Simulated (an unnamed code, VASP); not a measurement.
# CsBr (Pm-3m) in two plane-wave programs

Aim: how closely do two programs agree when they are given the same cell, functional and k mesh? The cell is taken from a series of runs on this material, whose earlier steps may have relaxed, scaled, displaced or heated it; both programs get it as it stands.

Method: plane waves, with VASP 6.6.1 beside it; PBE0 form with 33.6 % exact exchange, in the unnamed code.

## (1) Set-up

The structure is cubic, space group Pm-3m (No. 221). The conventional cell has a = 4.386 Å, b = 4.386 Å, c = 4.386 Å, α = 90.00°, β = 90.00°, γ = 90.00°. Nearest to Cs lie 8 Br at 3.80 Å. Nearest to Br lie 8 Cs at 3.80 Å. Farther neighbours and most contacts between anions are not listed.

## (2) the unnamed code: single point, PBE0 form with 33.6 % exact exchange

The unnamed code runs on its default PAW (the set named soft_2) files.

With cell and atoms fixed, the geometry can't cause a difference; cores, projectors, grids and the points listed under the comparison can.

Contents of input.yaml:

```yaml
crystal:
  lattice:
    - [0.0, 4.38646812, 4.38646812]
    - [4.38646812, 0.0, 4.38646812]
    - [4.38646812, 4.38646812, 0.0]
  atoms:
    - { symbol: Cs, position: [0.0, 0.0, 0.0] }
    - { symbol: Cs, position: [0.5, 0.5, 0.5] }
    - { symbol: Br, position: [0.25, 0.25, 0.25] }
    - { symbol: Br, position: [0.75, 0.75, 0.75] }
basis:
  ecutwfc: 420.0
  ecutrho_ratio: 4
  xc_grid: 2
  fft_grid_basis: typed
  precision: f64
kpoints:
  mp_grid: { grid: [2, 2, 2] }
  band_path: { path: [VBM, CBM], npoints: 1 }
hamiltonian:
  xc: { preset: pbe0, exx: 0.336 }
  pseudopotentials: { kind: paw }
scf:
  max_iter: 60
  occupations: { method: fixed }
output:
  forces: true
checkpoint:
  write: "../host.hyb.run"
  compress: false
  write_wavefunctions: true
  write_every: 100000
```

Command:

```sh
dft run input.yaml --threads 4 --pin off --max-ram 9420MiB --backend cpu --events-out ev --progress --plain --runs-dir out
```

Numbers of over 12 decimals in the logs are rounded to 6 here.

The program printed:

```text
Engine: dft, aarch64-unknown-linux-gnu
Pseudopotentials: kind: paw
Pseudopotential: Cs, paw, valence charge 9, recommended cutoff 420 eV (normal), Cs.paw
Pseudopotential: Br, paw, valence charge 7, recommended cutoff 420 eV (normal), Br.paw
Functional definition: unnamed
  parameter a_1 = 0.336
  exchange = (1 - a_1)*pbe_x + a_1*exact_x
  correlation = pbe_c
davidson cushion auto → on  (no smearing: the cushion is to keep the highest requested band from converging to the state above it; pin scf.eigensolver.cushion to override)
Crystal: 4 atoms, lattice volume = 168.801 Å³
Basis set: ecut = 420 eV, 3287 PW (Γ), exchange–correlation on 90×90×90 points (8 copies of the dense FFT grid, shifted against one another)
Bands: 20, of which v1, the nominal top of the filled ones, is band 16 counted from 1 (15 counted from 0)
Symmetry: 96 space group operations
Space group: Pm-3m (ITA 221), of the structure as read, at distance tolerance 5.5e-5 Å
k-points: 3 of 8
Non-local potential: Cs, projectors of the file, l = 0: 3, l = 1: 2, l = 2: 2, l = 3: 2
Non-local potential: Br, projectors of the file, l = 0: 2, l = 1: 2, l = 2: 2
PAW form: soft (Blöchl's): semilocal exchange-correlation on the pseudo side does not see the compensation charge
PAW frozen core: Cs, regenerated for the run's functional, and the local potential with it (the file was generated under x = pbe(κ = 0.804, μ = 0.219515), c = pbe(β = 0.066725))
PAW frozen core: Br, regenerated for the run's functional, and the local potential with it (the file was generated under x = pbe(κ = 0.804, μ = 0.219515), c = pbe(β = 0.066725))
PAW one-centre angular grid: Cs, 194 points (default); XC on 64 Gauss nodes
PAW one-centre angular grid: Br, 110 points (default); XC on 64 Gauss nodes
Initial density: superposition of atomic densities (neutral atoms: chi_scale 0, normalization atom), corrected by the library's trained network
Initial wavefunctions: pseudopotential atomic-orbital guess
Functional: x = pbe(κ = 0.804, μ = 0.219515), c = pbe(β = 0.066725), warm-up for x = 0.664 pbe(κ = 0.804, μ = 0.219515) + 0.336 exact, c = pbe(β = 0.066725)
SCF iter   1: F=—  HF=-16914.928272 eV  |F-HF|=—  |Δ(HF+E_count)|=         —  Δρ=1.27e-3  dr2=4.20e-3  ethr=1.77e-3  ⟨swp⟩=13.3  Hψ=304  notcnv=0
preconditioner: auto → none  [insulator: Δε(μ)=4.233 eV  Ē_g=11.184 eV  n_scr=26 (ndim 8)  ℏωp=15.1 eV  f_vac=0.000]
iter 2 solved again at ethr=5.08e-7 eV; its pass at ethr=1.31e-5 eV (dr2=1.62e-4 eV) is discarded
SCF iter   2: F=-16914.931348 eV  HF=-16914.931310 eV  |F-HF|=3.84e-5  |Δ(HF+E_count)|=   3.04e-3  Δρ=3.00e-4  dr2=1.61e-4  ethr=5.08e-7  ⟨swp⟩=7.0  Hψ=446  notcnv=0  defer=6
SCF 1 stopped early in 2 iterations: F = -16914.931348 eV  dr2 = 1.61e-4
  greatest PAW one-centre occupation: 0.925 electrons in one spin orbital (limit 2), on the Cs atom at site 1 (counted from 0), in its partial waves of l = 0
Initial density: handed on by an earlier stage of this run
Initial wavefunctions: those handed on with the density
Functional: x = 0.664 pbe(κ = 0.804, μ = 0.219515) + 0.336 exact, c = pbe(β = 0.066725)
Frozen-core exchange: fock
SCF iter   1: F=—  HF=-16930.840157 eV  |F-HF|=—  |Δ(HF+E_count)|=         —  Δρ=3.21e-3  dr2=1.62e-2  ethr=5.04e-6  ⟨swp⟩=9.0  Hψ=328  notcnv=0
preconditioner: auto → none  [insulator: Δε(μ)=6.823 eV  Ē_g=14.140 eV  n_scr=26 (ndim 8)  ℏωp=15.1 eV  f_vac=0.000]
SCF iter   2: F=—  HF=-16930.833647 eV  |F-HF|=—  |Δ(HF+E_count)|=   6.51e-3  Δρ=1.40e-3  dr2=3.47e-3  ethr=5.04e-6  ⟨swp⟩=4.0  Hψ=195  notcnv=0
SCF iter   3: F=—  HF=-16930.845643 eV  |F-HF|=—  |Δ(HF+E_count)|=   1.20e-2  Δρ=5.90e-4  dr2=9.43e-4  ethr=5.04e-6  ⟨swp⟩=4.3  Hψ=196  notcnv=0
SCF iter   4: F=—  HF=-16930.845319 eV  |F-HF|=—  |Δ(HF+E_count)|=   3.23e-4  Δρ=7.20e-5  dr2=5.66e-5  ethr=2.70e-6  ⟨swp⟩=3.0  Hψ=157  notcnv=0
SCF iter   5: F=—  HF=-16930.845711 eV  |F-HF|=—  |Δ(HF+E_count)|=   3.92e-4  Δρ=8.25e-5  dr2=2.67e-5  ethr=2.07e-8  ⟨swp⟩=6.7  Hψ=274  notcnv=0
SCF iter   6: F=-16930.845703 eV  HF=-16930.845703 eV  |F-HF|=6.05e-9  |Δ(HF+E_count)|=   7.49e-6  Δρ=1.35e-5  dr2=1.56e-6  ethr=2.07e-8  ⟨swp⟩=4.0  Hψ=180  notcnv=0
SCF 2 stopped early in 6 iterations: F = -16930.845703 eV  dr2 = 1.56e-6
  greatest PAW one-centre occupation: 0.927 electrons in one spin orbital (limit 2), on the Cs atom at site 1 (counted from 0), in its partial waves of l = 0
hybrid outer 1: dexx = +1.708e-2 eV, tail = 7.86e-5 eV
Frozen-core exchange: fock
SCF iter   1: F=—  HF=-16930.847319 eV  |F-HF|=—  |Δ(HF+E_count)|=         —  Δρ=5.63e-5  dr2=2.48e-6  ethr=1.23e-6  ⟨swp⟩=3.0  Hψ=163  notcnv=0
preconditioner: auto → none  [insulator: Δε(μ)=6.792 eV  Ē_g=14.136 eV  n_scr=26 (ndim 8)  ℏωp=15.1 eV  f_vac=0.000]
SCF iter   2: F=—  HF=-16930.847320 eV  |F-HF|=—  |Δ(HF+E_count)|=   9.75e-7  Δρ=1.53e-5  dr2=1.45e-7  ethr=7.13e-9  ⟨swp⟩=5.7  Hψ=196  notcnv=0
SCF iter   3: F=-16930.847320 eV  HF=-16930.847320 eV  |F-HF|=3.46e-8  |Δ(HF+E_count)|=   4.08e-8  Δρ=4.57e-6  dr2=2.09e-8  ethr=4.31e-10  ⟨swp⟩=4.0  Hψ=178  notcnv=0  defer=4
SCF 3 converged in 3 iterations: F = -16930.847320 eV  dr2 = 2.09e-8
  Residual-converged pass: ⟨swp⟩=3.0  Hψ=154  notcnv=0  max |occ|·‖R‖ = 5.8e-6 eV (tolerance 6.7e-6 eV)  dr2=2.09e-8  dr2_onsite=3.06e-9  max |Δocc| = 0.0e0
hybrid outer 2: dexx = +2.656e-6 eV, tail = 1.22e-7 eV, Δε = 9.96e-4 eV (about 3.45e-5 eV left of the loop's levels)
NSCF: frozen V_eff on 16 k-points
NSCF: frozen V_eff on 16 k-points
[...]
hybrid SCF converged: 2 outer / 9 inner (+2 warm-up), last move |dexx| = 2.66e-6 eV, tail = 1.22e-7 eV
Stability not checked: this state was not tested for a lower state beside it, because the functional holds exact exchange (a hybrid, or Hartree-Fock), whose exchange loop this test does not read (fock_operator; see scf.lower_state_search)
Free energy (F): -16930.847321 eV
Frozen-core exchange: fock
Harris-Foulkes:  -16930.847321 eV  (|F-HF|=3.46e-8)
Internal energy: -16930.847321 eV  (E = F + TS)
E sigma→0 (E₀):  -16930.847321 eV
Fermi energy:    0.909539 eV
--- Per-component energies (eV) ---
  E_band       = -203.367662
  E_kinetic    = 551.385679
  E_local      = -877.631731  (includes V_loc(G=0)·N_el)
  E_nonlocal   = 199.608104
  E_hartree    = 260.855766
  E_xc         = -604.411804
  E_vxc        = -321.840274  (∫ρ·V_xc dr)
  E_exx        = -96.886146  (= α·E_x^exact, valence–valence)
  E_paw        = -14819.869479  (= ΣΔE_a)
  E_vpaw       = -82.827183  (= ΣTr[D̂ρ^β])
  E_aug_tail   = -0.000003  (compensation charges beyond the density's cutoff)
  E_ewald      = -1542.536440
  E_core_change = -1.361260  (= ΣΔE_core)
  E_smearing   = -0.000000  (= −TS)
  E_closure    = -0.000008  (closes the sum)
  Σ components = -16930.847321   (vs F -16930.847321, Δ=-3.64e-12)
--- Forces (eV/Å), atoms counted from 1 ---
  atom   1  Cs     0.00000000    -0.00000000    -0.00000000
  atom   2  Cs     0.00000000    -0.00000000    -0.00000000
  atom   3  Br    -0.00000000    -0.00000000     0.00000000
  atom   4  Br    -0.00000000    -0.00000000     0.00000000
  max |Σ_I F_I| component: 3.18e-22 eV/Å
--- Band table (eV) ---
  k-point 0: bands = [... 12 lower, -0.2202, 0.8896, 0.8896, 0.8896, 7.7006, 8.3996]
  k-point 1: bands = [... 12 lower, 0.3789, 0.3789, 0.3789, 0.3789, 10.2053, 10.2053]
  k-point 2: bands = [... 12 lower, 0.2794, 0.7242, 0.7242, 0.9095, 8.6669, 8.9328]
  guard bands above this table: 2 of the run's 20 bands. The solve was not asked for them (output.publish_guard_bands: true or output.eigenvalues: true publishes all)
```

Run time: 2.2 min. Hardware: 4 threads of Arm Neoverse V1, shared host; peak memory 2.1 GiB.

## (3) VASP: single point, PBE0 form with 33.6 % exact exchange

The same cell, functional and mesh now go to VASP, with its own data sets.

Lines of VASP's logs that name or quote its potential files are left out.

The run reads the wave functions of an earlier VASP run, which isn't shown here.

Contents of INCAR:

```
SYSTEM = CsBr
PREC = Accurate
ENCUT = 400
EDIFF = 1E-06
NELM = 100
ISMEAR = 0
SIGMA = 0.01
LREAL = .FALSE.
ALGO = Normal
LHFCALC = .TRUE.
AEXX = 0.336
GGA = PE
LASPH = .TRUE.
NBANDS = 22
PRECFOCK = Fast
LORBIT = 11
LWAVE = .FALSE.
LCHARG = .FALSE.
NCORE = 4
ISIF = 2
```

Contents of POSCAR:

```
CsBr
1.0
    0.0000000000      4.3864681200      4.3864681200
    4.3864681200      0.0000000000      4.3864681200
    4.3864681200      4.3864681200      0.0000000000
Cs Br
2 2
Direct
    0.0000000000      0.0000000000      0.0000000000
    0.5000000000      0.5000000000      0.5000000000
    0.2500000000      0.2500000000      0.2500000000
    0.7500000000      0.7500000000      0.7500000000
```

Contents of KPOINTS:

```
Automatic mesh
0
Gamma
2 2 2
0 0 0
```

PAW data sets: Cs_sv and Br (PBE family, release 64).

Command:

```sh
mpirun -np 4 vasp_std
```

The program printed:

```text
[banner, memory and clock lines left out]
running    4 mpi-ranks, on    1 nodes
 distrk:  each k-point on    4 cores,    1 groups
 distr:  one band on    4 cores,    1 groups

 POSCAR found type information on POSCAR CsBr
 POSCAR found :  2 types and       4 ions
 LDA part: xc-table for (Slater+PW92), standard interpolation
 found WAVECAR, reading the header
 POSCAR, INCAR and KPOINTS ok, starting setup
 FFT: planning ... GRIDC
 FFT: planning ... GRID_SOFT
 FFT: planning ... GRID
 reading WAVECAR
 the WAVECAR file was read successfully
 initial charge from wavefunction
 entering main loop
       N       E                     dE             d eps       ncg     rms          rms(c)
DAV:   1    -0.162789195457E+02   -0.16279E+02   -0.13857E+00   132   0.754E+00    0.209E+00
DAV:   2    -0.162927898779E+02   -0.13870E-01   -0.34216E-02   138   0.893E-01    0.135E+00
DAV:   3    -0.162898745072E+02    0.29154E-02   -0.28452E-03   156   0.285E-01    0.803E-01
DAV:   4    -0.162887344750E+02    0.11400E-02   -0.14194E-03   150   0.196E-01    0.471E-01
DAV:   5    -0.162884371247E+02    0.29735E-03   -0.47197E-04   150   0.114E-01    0.276E-01
DAV:   6    -0.162883525467E+02    0.84578E-04   -0.10714E-04   150   0.587E-02    0.161E-01
DAV:   7    -0.162883245017E+02    0.28045E-04   -0.21432E-05   156   0.305E-02    0.941E-02
DAV:   8    -0.162883161174E+02    0.83843E-05   -0.56185E-06   150   0.177E-02    0.549E-02
DAV:   9    -0.162883145143E+02    0.16031E-05   -0.18356E-06    96   0.110E-02    0.323E-02
DAV:  10    -0.162883148492E+02   -0.33494E-06   -0.98901E-07    90   0.818E-03
   1 F= -.16288315E+02 E0= -.16288315E+02  d E =-.755463E-63
```

Hardware: 4 MPI ranks of AMD EPYC 7R43 (Zen 3), shared host.

Parts of OUTCAR (step 3):

```text
ion  position               nearest neighbor table
   1  0.000  0.000  0.000-
   2  0.500  0.500  0.500-
   3  0.250  0.250  0.250-
   4  0.750  0.750  0.750-

  LATTYP: Found a face centered cubic cell.
 ALAT       =     8.7729362400

 Subroutine GETGRP returns: Found 48 space group operations
 (whereof 48 operations were pure point group operations)

The static configuration has the point symmetry O_h .

 Found      3 irreducible k-points:

   k-points           NKPTS =      3   k-points in BZ     NKDIM =      8   number of bands    NBANDS=     22

   dimension x,y,z NGX =    40 NGY =   40 NGZ =   40
   dimension x,y,z NGXF=    80 NGYF=   80 NGZF=   80

   ENCUT  =  400.0 eV  29.40 Ry    5.42 a.u.  10.12 10.12 10.12*2*pi/ulx,y,z

   NELECT =      32.0000    total number of electrons

 k-points in reciprocal lattice and weights: Automatic mesh
   0.00000000  0.00000000  0.00000000       0.125
   0.50000000  0.00000000  0.00000000       0.500
   0.50000000  0.50000000  0.00000000       0.375

  exchange ACFDT corr.  =         0.00000000  see jH, gK, PRB 81, 115126

 average (electrostatic) potential at core
       1 -43.1543       2 -43.1543       3 -58.3659       4 -58.3659

 E-fermi :  -2.1948

 k-point     1 :       0.0000    0.0000    0.0000
  band No.  band energies     occupation
    ...
     12      -3.4328      2.00000
     13      -3.4328      2.00000
     14      -2.3354      2.00000
     15      -2.3354      2.00000
     16      -2.3354      2.00000
     17       4.5273      0.00000
     18       5.2346      0.00000
     19       5.2346      0.00000
     20       8.5534      0.00000
     21       8.5534      0.00000
    ...

 k-point     2 :       0.5000    0.0000    0.0000
  band No.  band energies     occupation
    ...
     12      -2.8574      2.00000
     13      -2.8407      2.00000
     14      -2.8407      2.00000
     15      -2.8407      2.00000
     16      -2.8407      2.00000
     17       7.0278      0.00000
     18       7.0278      0.00000
     19       7.3043      0.00000
     20       7.3043      0.00000
     21       7.3043      0.00000
    ...

 k-point     3 :       0.5000    0.5000    0.0000
  band No.  band energies     occupation
    ...
     12      -2.9395      2.00000
     13      -2.9395      2.00000
     14      -2.4998      2.00000
     15      -2.4998      2.00000
     16      -2.3128      2.00000
     17       5.5013      0.00000
     18       5.7657      0.00000
     19       6.2735      0.00000
     20       7.3975      0.00000
     21       7.6042      0.00000
    ...

  Total       -0.6124026     -0.6124026     -0.6124026     -0.0000000      0.0000000     -0.0000000
  in kB       -5.8126304     -5.8126304     -5.8126304     -0.0000000      0.0000000     -0.0000000
  external PRESSURE =      -5.8126304 kB  Pullay stress =       0.0000000 kB

  energy-cutoff  :      400.00
  volume of cell :      168.80
      direct lattice vectors                 reciprocal lattice vectors
     0.000000000  4.386468120  4.386468120    -0.113986922  0.113986922  0.113986922
     4.386468120  0.000000000  4.386468120     0.113986922 -0.113986922  0.113986922
     4.386468120  4.386468120  0.000000000     0.113986922  0.113986922 -0.113986922

 POSITION                                       TOTAL-FORCE (eV/Angst)
 -----------------------------------------------------------------------------------
      0.00000      0.00000      0.00000        -0.000000      0.000000     -0.000000
      4.38647      4.38647      4.38647        -0.000000      0.000000     -0.000000
      2.19323      2.19323      2.19323         0.000000     -0.000000      0.000000
      6.57970      6.57970      6.57970         0.000000     -0.000000      0.000000
 -----------------------------------------------------------------------------------
    total drift:                                0.000000      0.000000     -0.000000

  FREE ENERGIE OF THE ION-ELECTRON SYSTEM (eV)
  ---------------------------------------------------
  free  energy   TOTEN  =       -16.2883148492 eV

  energy  without entropy=      -16.2883148492  energy(sigma->0) =      -16.28831485

 total charge
# of ion       s       p       d       tot
------------------------------------------
    1        2.256   4.749   0.020   7.024
    2        2.256   4.749   0.020   7.024
    3        1.591   3.324   0.001   4.916
    4        1.591   3.324   0.001   4.916
--------------------------------------------------
tot          7.693  16.145   0.041  23.880
```

The k-mesh is coarse for unscreened exact exchange, which converges slowly with it.

## (4) Differences

Known differences besides the potentials themselves: exact exchange at q = 0 is treated differently, which shows on coarse meshes; VASP keeps PBE cores, the unnamed code makes them for the functional; fixed occupations in the unnamed code, narrow Gaussian smearing in VASP; the cutoff is 420 eV in the unnamed code and 400 eV in VASP; VASP takes a coarser grid for exact exchange (PRECFOCK = Fast). Total energies have different zeros and are not compared.

The two programs side by side:

| quantity | unnamed code | VASP | difference |
| --- | --- | --- | --- |
| gap on the k mesh (eV) | 6.791 | 6.840 | -0.049 |

A gap on the mesh is an upper bound, since the band edges may lie between its points.

## (5) Summary of results

```json
{
  "difference in gap on the k mesh (single point, PBE0 form with 33.6 % exact exchange)": "-0.049 eV"
}
```

In words: The difference in gap on the k mesh is -0.049 eV (single point, PBE0 form with 33.6 % exact exchange), within the 0.08 eV picked in this series as the mark of a large difference. How closely two codes agree says nothing of how well the functional describes the real material.

[Lines on the potential files, build, host, timing and source positions are cut from VASP's logs without a mark.]

[Logs are printed without paths, hosts, clocks, repeated set-up lines and the standing remarks that a program may print on its own settings, such as how far it seeks lower states.]

[Hosts, paths, dates, database ids (printed as entryN), source tags and the programs' standing remarks are cut or masked in the printed files.]

[VASP runs that did not converge can be left out without a line of their own.]
